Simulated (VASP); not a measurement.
LiRh, 2 atoms in the cell. The typed cell holds 2 atoms: a = 2.652 Å, b = 2.652 Å, c = 4.327 Å, α = 90.00°, β = 90.00°, γ = 120.00°. The cell comes from a database or a generator and needn't be the stable form of this composition. The cell isn't the ideal one: atoms moved at random, drawn with an rms of 0.05 Å.

```yaml
Program: VASP 6.6.1
Task: single point
Functional: PBE
Potentials_or_basis: VASP PAW PBE potentials, release 64 (Rh_pv, Li_sv)
Cutoff: 520 eV
k_mesh: 11 × 11 × 6
Occupations: fermi-dirac, width 0.05 eV
Spin: no spin polarisation
Further_INCAR_settings: ALGO = Normal; EDIFF = 1e-07; NBANDS = 16
```

Potentials or basis: VASP PAW PBE potentials, release 64 (Rh_pv, Li_sv).

Launch:

```sh
$ cat potpaw_PBE.64/Rh_pv/POTCAR potpaw_PBE.64/Li_sv/POTCAR > POTCAR
$ mpirun -np 1 vasp_std > vasp.out
```

Hardware: 1 thread of Intel(R) Xeon(R) Platinum 8559C (Emerald Rapids) (shared host).

Problem. Estimate the wall time of this run.

Solution. Run time: 93 s on 1 thread of Intel(R) Xeon(R) Platinum 8559C (Emerald Rapids), on a shared host, peak memory 0.25 GiB. Counts: scf iterations 14, k points 364.
